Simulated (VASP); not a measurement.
# NbPd3 (I4/mmm) in VASP: single point with r2SCAN

Aim: the single point of NbPd3 with r2SCAN.

Everything below comes from runs of VASP 6.6.1. Logs are shortened: lines on timing, memory, paths and dates and some standing lists are left out, and cuts for length are marked.

## 1. The cell of the first run

Symmetry: I4/mmm, No. 139, tetragonal system. The conventional cell has a = 3.901 Å, b = 3.901 Å, c = 7.946 Å, α = 90.00°, β = 90.00°, γ = 90.00°. Within 3.6 Å of Nb (site symmetry 4/mmm) lie 12 Pd at 2.76 to 2.78 Å. Pd (site symmetry -4m2) has 8 Pd at 2.76 to 2.78 Å and 4 Nb at 2.78 Å within 3.6 Å. Within 3.6 Å of Pd (site symmetry 4/mmm) lie 4 Nb at 2.76 Å and 8 Pd at 2.78 Å.

## 2. Single point, r2SCAN (strain along c alone, the other axes held: -1.0 %)

File POSCAR:

```
NbPd3
1.0
    3.9007400600      0.0000000000      0.0000000000
    0.0000000000      3.9007400600      0.0000000000
    0.0000000000      0.0000000000      7.9462095777
Nb Pd
2 6
Direct
    0.0000000000      0.0000000000      0.0000000000
    0.5000000000      0.5000000000      0.5000000000
    0.0000000000      0.5000000000      0.2500000000
    0.5000000000      0.0000000000      0.2500000000
    0.5000000000      0.5000000000      0.0000000000
    0.5000000000      0.0000000000      0.7500000000
    0.0000000000      0.5000000000      0.7500000000
    0.0000000000      0.0000000000      0.5000000000
```

File INCAR.step1:

```
SYSTEM = NbPd3
  ALGO = Normal
  EDIFF = 1E-4
  ENCUT = 520
  GGA = PE
  ISMEAR = 0
  LASPH = .True.
  LCHARG = .False.
  LREAL = .False.
  LWAVE = .True.
  NBANDS = 53
  NELM = 80
  PREC = Accurate
  SIGMA = 0.1
```

File INCAR.step2:

```
SYSTEM = NbPd3
  ALGO = Normal
  EDIFF = 1E-7
  ENCUT = 520
  ISIF = 2
  ISMEAR = 0
  ISTART = 1
  LASPH = .True.
  LCHARG = .False.
  LMIXTAU = .True.
  LREAL = .False.
  LWAVE = .False.
  METAGGA = R2SCAN
  NBANDS = 53
  NELM = 80
  PREC = Accurate
  SIGMA = 0.1
```

File KPOINTS:

```
k-points
0
Gamma
  10 10 6
  0 0 0
```

Potentials or basis: VASP PAW PBE potentials, release 64 (Nb_sv, Pd).

On the command line:

```console
$ cat potpaw_PBE.64/Nb_sv/POTCAR potpaw_PBE.64/Pd/POTCAR > POTCAR
$ cp INCAR.step1 INCAR
$ mpirun -np 1 vasp_std > vasp.out
$ cp INCAR.step2 INCAR
$ mpirun -np 1 vasp_std > vasp.out
```

OUTCAR:

```text
SYSTEM = NbPd3
   EDIFF = 1E-7
   ENCUT = 520
   ISIF = 2
   ISMEAR = 0
   ISTART = 1
   LASPH = .True.
   LREAL = .False.
   METAGGA = R2SCAN
   NELM = 80
   PREC = Accurate

 ion  position               nearest neighbor table
   1  0.000  0.000  0.000-   5 2.76   5 2.76   5 2.76   5 2.76   7 2.78   3 2.78   4 2.78   7 2.78
                             4 2.78   3 2.78   6 2.78   6 2.78
   2  0.500  0.500  0.500-   8 2.76   8 2.76   8 2.76   8 2.76   3 2.78   4 2.78   6 2.78   4 2.78
                             3 2.78   7 2.78   6 2.78   7 2.78
   3  0.000  0.500  0.250-   4 2.76   4 2.76   4 2.76   4 2.76   8 2.78   1 2.78   2 2.78   8 2.78
                             2 2.78   1 2.78   5 2.78   5 2.78
   4  0.500  0.000  0.250-   3 2.76   3 2.76   3 2.76   3 2.76   8 2.78   2 2.78   2 2.78   5 2.78
                             1 2.78   1 2.78   8 2.78   5 2.78
   5  0.500  0.500  0.000-   1 2.76   1 2.76   1 2.76   1 2.76   7 2.78   3 2.78   4 2.78   6 2.78
                             4 2.78   3 2.78   7 2.78   6 2.78
   6  0.500  0.000  0.750-   7 2.76   7 2.76   7 2.76   7 2.76   8 2.78   2 2.78   5 2.78   2 2.78
                             1 2.78   5 2.78   8 2.78   1 2.78
   7  0.000  0.500  0.750-   6 2.76   6 2.76   6 2.76   6 2.76   8 2.78   1 2.78   2 2.78   8 2.78
                             2 2.78   5 2.78   5 2.78   1 2.78
   8  0.000  0.000  0.500-   2 2.76   2 2.76   2 2.76   2 2.76   7 2.78   3 2.78   3 2.78   7 2.78
                             4 2.78   4 2.78   6 2.78   6 2.78

  LATTYP: Found a simple tetragonal cell.
 ALAT       =     3.9007400600
 C/A-ratio  =     2.0371030767

  Lattice vectors:

 A1 = (   3.9007400600,   0.0000000000,   0.0000000000)
 A2 = (   0.0000000000,   3.9007400600,   0.0000000000)
 A3 = (   0.0000000000,   0.0000000000,   7.9462095777)

Analysis of symmetry for initial positions (statically):
=====================================================================
 Subroutine PRICEL returns following result:

  LATTYP: Found a body centered tetragonal cell.
 ALAT       =     3.9007400600
 C/A-ratio  =     2.0371030767

  Lattice vectors:

 A1 = (   1.9503700300,  -1.9503700300,  -3.9731047888)
 A2 = (  -1.9503700300,   1.9503700300,  -3.9731047888)
 A3 = (   1.9503700300,   1.9503700300,   3.9731047888)

   2 primitive cells build up your supercell.

 Routine SETGRP: Setting up the symmetry group for a
 simple tetragonal supercell.

 Subroutine GETGRP returns: Found 16 space group operations
 (whereof 16 operations were pure point group operations)
 out of a pool of 16 trial point group operations.

The static configuration has the point symmetry D_4h.

Analysis of symmetry for dynamics (positions and initial velocities):
=====================================================================
 Subroutine PRICEL returns following result:

  LATTYP: Found a body centered tetragonal cell.
 ALAT       =     3.9007400600
 C/A-ratio  =     2.0371030767

  Lattice vectors:

 A1 = (   1.9503700300,  -1.9503700300,  -3.9731047888)
 A2 = (  -1.9503700300,   1.9503700300,  -3.9731047888)
 A3 = (   1.9503700300,   1.9503700300,   3.9731047888)

   2 primitive cells build up your supercell.

 Routine SETGRP: Setting up the symmetry group for a
 simple tetragonal supercell.

 Subroutine GETGRP returns: Found 16 space group operations
 (whereof 16 operations were pure point group operations)
 out of a pool of 16 trial point group operations.

The dynamic configuration has the point symmetry D_4h.

 Subroutine INISYM returns: Found 16 space group operations
 (whereof 16 operations are pure point group operations),
 and found     2 'primitive' translations

----------------------------------------------------------------------------------------

                                     Primitive cell

  volume of cell :      60.4539

  direct lattice vectors                    reciprocal lattice vectors
     1.950370030 -1.950370030 -3.973104789     0.256361609  0.000000000 -0.125846165
    -1.950370030  1.950370030 -3.973104789     0.000000000  0.256361609 -0.125846165
     1.950370030  1.950370030  3.973104789     0.256361609  0.256361609  0.000000000

  length of vectors
     4.836677390  4.836677390  4.836677390     0.285584544  0.285584544  0.362550065

  position of ions in fractional coordinates (direct lattice)
     0.000000000  0.000000000  0.000000000
     0.750000000  0.250000000  0.500000000
     0.250000000  0.750000000  0.500000000
     0.500000000  0.500000000  0.000000000

  ion indices of the primitive-cell ions
   primitive index   ion index
                 1           1
                 2           3
                 3           4
                 4           8

----------------------------------------------------------------------------------------

 KPOINTS: k-points

Automatic generation of k-mesh.
 Grid dimensions read from file:
 generate k-points for:   10   10    6

 Generating k-lattice:

  Cartesian coordinates                     Fractional coordinates (reciprocal lattice)
     0.025636161  0.000000000  0.000000000     0.100000000  0.000000000  0.000000000
     0.000000000  0.025636161  0.000000000     0.000000000  0.100000000  0.000000000
     0.000000000  0.000000000  0.020974361     0.000000000  0.000000000  0.166666667

  Length of vectors
     0.025636161  0.025636161  0.020974361

  Shift w.r.t. Gamma in fractional coordinates (k-lattice)
     0.000000000  0.000000000  0.000000000

 Subroutine IBZKPT returns following result:
 ===========================================

 Found     84 irreducible k-points:

 Following reciprocal coordinates:
            Coordinates               Weight
  0.000000  0.000000  0.000000      1.000000
  0.100000  0.000000  0.000000      4.000000
  0.200000  0.000000  0.000000      4.000000
  0.300000  0.000000  0.000000      4.000000
  0.400000  0.000000  0.000000      4.000000
  0.500000  0.000000  0.000000      2.000000
[... 16 lines left out ...]
  0.100000  0.000000  0.166667      8.000000
  0.200000  0.000000  0.166667      8.000000
 [... further k-points ...]
   k-points           NKPTS =     84   k-points in BZ     NKDIM =     84   number of bands    NBANDS=     53
   number of dos      NEDOS =    301   number of ions     NIONS =      8
   total plane-waves  NPLWV =  54000
   dimension x,y,z NGX =    30 NGY =   30 NGZ =   60
   dimension x,y,z NGXF=    60 NGYF=   60 NGZF=  120
   ions per type =               2   6
   NGX,Y,Z   is equivalent  to a cutoff of  12.79, 12.79, 12.55 a.u.
   NGXF,Y,Z  is equivalent  to a cutoff of  25.57, 25.57, 25.11 a.u.
 SYSTEM =  NbPd3
   PREC   = accura    normal or accurate (medium, high low for compatibility)
   ISTART =      1    job   : 0-new  1-cont  2-samecut
   ICHARG =      0    charge: 1-file 2-atom 10-const
   ISPIN  =      1    spin polarized calculation?
   LNONCOLLINEAR =      F non collinear calculations
   LSORBIT =      F    spin-orbit coupling
   LASPH  =      T    aspherical Exc in radial PAW
   ENCUT  =  520.0 eV  38.22 Ry    6.18 a.u.   7.25  7.25 14.77*2*pi/ulx,y,z
   NELM   =     80;   NELMIN=  2; NELMDL=  0     # of ELM steps
   EDIFF  = 0.1E-06   stopping-criterion for ELM
   LREAL  =      F    real-space projection
   EDIFFG = 0.1E-05   stopping-criterion for IOM
   NSW    =      0    number of steps for IOM
   IBRION =     -1    ionic relax: 0-MD 1-quasi-New 2-CG
   NFREE  =      0    steps in history (QN), initial steepest desc. (CG)
   ISIF   =      2    stress and relaxation
   ISYM   =      2    0-nonsym 1-usesym 2-fastsym
   POTIM  = 0.5000    time-step for ionic-motion
   TEBEG  =    0.0;   TEEND  =   0.0 temperature during run
   PSTRESS=    0.0 pullay stress
   NELECT =      86.0000    total number of electrons
   NUPDOWN=      -1.0000    fix difference up-down
   EMIN   =  10.00;   EMAX   =-10.00  energy-range for DOS
   EFERMI =   0.00;   METHOD = LEGACY
   ISMEAR =     0;   SIGMA  =   0.10  broadening in eV -4-tet -1-fermi 0-gaus
   EFERMI_NEDOS =   21; number of points for ismear=-14 and -15
   IALGO  =     38    algorithm
   IMIX   =      4    mixing-type and parameters
     AMIX     =   0.40;   BMIX     =  1.00
     AMIX_MAG =   1.60;   BMIX_MAG =  1.00
  volume/ion in A,a.u.               =      15.11       101.99
  Fermi-wavevector in a.u.,A,eV,Ry     =   1.461357  2.761564 29.056113  2.135564
  Thomas-Fermi vector in A             =   2.577698
   LORBIT       =      0    0 simple, 1 ext, 2 COOP (PROOUT), +10 PAW based schemes
   METAGGA = R2SCAN    functional components
   LHFCALC =     F    Hartree Fock is set to
   AEXX    =    0.0000 exact exchange contribution
   IVDW    =     0    specifies the selected vdW correction
   LEPSILON=     F    determine dielectric tensor
   LRPA    =     F    only Hartree local field effects (RPA)
 non-spin polarized calculation
 Gauss-broadening in eV      SIGMA  =   0.10
  energy-cutoff  :      520.00
  volume of cell :      120.91
 maximum number of plane-waves:      3278
 NGX is ok and might be reduce to    30
   NGX = 15   NGY = 15   NGZ = 29

 number of electron      86.0000034 magnetization

 Free energy of the ion-electron system (eV)
  ---------------------------------------------------
  ext. energy  EPLUGINS =         0.00000000
  ---------------------------------------------------
  free energy    TOTEN  =      -190.95477678 eV

  energy without entropy =     -190.93664647  energy(sigma->0) =     -190.94571163

 E-fermi :  11.3255     XC(G=0): -14.2903

 val. band max:       11.3181742387   @ k =   0.4000   0.4000   0.1667
 cond. band min:      11.3404435521   @ k =   0.3000   0.0000   0.3333
 fundamental gap:      0.0222693134
 Fermi energy:        11.3255037885

 k-point     1 :       0.0000    0.0000    0.0000
  band No.  band energies     occupation
      1     -46.4110      2.00000
      2     -46.4096      2.00000
      3     -21.7126      2.00000
      4     -21.7126      2.00000
      5     -21.7092      2.00000
      6     -21.7092      2.00000
[... 45 lines left out ...]
     52      14.3287      0.00000
     53      14.4352      0.00000

 k-point     2 :       0.1000    0.0000    0.0000
  band No.  band energies     occupation
      1     -46.4107      2.00000
      2     -46.4094      2.00000
      3     -21.7175      2.00000
      4     -21.7142      2.00000
      5     -21.7132      2.00000
      6     -21.7100      2.00000
[... 45 lines left out ...]
     52      14.1104      0.00000
     53      14.8606      0.00000

 k-point     3 :       0.2000    0.0000    0.0000
  band No.  band energies     occupation
      1     -46.4099      2.00000
      2     -46.4088      2.00000
      3     -21.7303      2.00000
      4     -21.7274      2.00000
      5     -21.7149      2.00000
      6     -21.7121      2.00000
[... 45 lines left out ...]
     52      13.5529      0.00000
     53      16.0177      0.00000
[... 1065 lines left out ...]
 k-point    23 :       0.1000    0.0000    0.1667
  band No.  band energies     occupation
      1     -46.4106      2.00000
      2     -46.4094      2.00000
      3     -21.7173      2.00000
      4     -21.7145      2.00000
      5     -21.7130      2.00000
      6     -21.7102      2.00000
[... 45 lines left out ...]
     52      14.5820      0.00000
     53      14.7454      0.00000

 k-point    24 :       0.2000    0.0000    0.1667
  band No.  band energies     occupation
      1     -46.4098      2.00000
      2     -46.4089      2.00000
      3     -21.7302      2.00000
      4     -21.7277      2.00000
      5     -21.7147      2.00000
      6     -21.7123      2.00000
[... 45 lines left out ...]
     52      14.0875      0.00000
     53      15.6861      0.00000

 [... further k-points ...]

------------------------ aborting loop because EDIFF is reached ----------------------------------------

  FORCE on cell =-STRESS in cart. coord.  units (eV):
  Direction    XX          YY          ZZ          XY          YZ          ZX
  --------------------------------------------------------------------------------------
  -------------------------------------------------------------------------------------
  Total        1.7860991      1.7860991      2.7930341      0.0000000      0.0000000      0.0000000
  in kB       23.6680292     23.6680292     37.0111673      0.0000000      0.0000000      0.0000000
  external PRESSURE =      28.1157419 kB  Pullay stress =       0.0000000 kB

 VOLUME and BASIS-vectors are now :
 -----------------------------------------------------------------------------
  energy-cutoff  :      520.00
  volume of cell :      120.91
      direct lattice vectors                 reciprocal lattice vectors
     3.900740060  0.000000000  0.000000000     0.256361609  0.000000000  0.000000000
     0.000000000  3.900740060  0.000000000     0.000000000  0.256361609  0.000000000
     0.000000000  0.000000000  7.946209578     0.000000000  0.000000000  0.125846165

 POSITION                                       TOTAL-FORCE (eV/Angst)
 -----------------------------------------------------------------------------------
      0.00000      0.00000      0.00000         0.000000     -0.000000      0.000000
      1.95037      1.95037      3.97310         0.000000      0.000000     -0.000000
      0.00000      1.95037      1.98655         0.000000      0.000000      0.000000
      1.95037      0.00000      1.98655        -0.000000     -0.000000     -0.000000
      1.95037      1.95037      0.00000        -0.000000      0.000000      0.000000
      1.95037      0.00000      5.95966         0.000000     -0.000000      0.000000
      0.00000      1.95037      5.95966        -0.000000     -0.000000     -0.000000
      0.00000      0.00000      3.97310         0.000000     -0.000000      0.000000
 -----------------------------------------------------------------------------------
    total drift:                                0.000000      0.000000      0.000000

  FREE ENERGIE OF THE ION-ELECTRON SYSTEM (eV)
  ---------------------------------------------------
  free  energy   TOTEN  =      -190.9547767833 eV

  energy  without entropy=     -190.9366464730  energy(sigma->0) =     -190.94571163
```

Wall time 41 min (1 thread of Oxide Virtual Turin-like, shared host); peak memory 0.48 GiB.

Results:

```yaml
Free_energy: -190.9548 eV
Pressure: 2.8 GPa
Band_gap_on_the_k_mesh: zero (bands 43 and 44 overlap by 1.78 eV)
```

Levels at points of the mesh, in eV from the Fermi level:
```tsv
k point	band 41	band 42	band 43	band 44	band 45	band 46
(0.00, 0.00, 0.00)	-0.52	0.75	1.08	1.30	1.30	1.56
(0.50, 0.00, 0.00)	-1.61	-1.61	-0.60	-0.60	0.09	0.09
(0.50, 0.50, 0.00)	0.51	0.51	0.58	0.58	0.76	0.76
(0.00, 0.00, 0.50)	-0.16	-0.16	0.94	0.94	0.94	0.94
(0.50, 0.00, 0.50)	-1.13	-1.13	-0.60	-0.60	-0.11	-0.11
(0.50, 0.50, 0.50)	-1.42	-1.42	0.81	0.81	0.81	0.81
```

Caveat: the cell differs from its parent crystal (strain along c alone, the other axes held: -1.0 %); the PAW data sets were made with another functional, which shifts forces and pressure a little.

The gap in the log of VASP goes by the Fermi energy; the results here count the filled bands.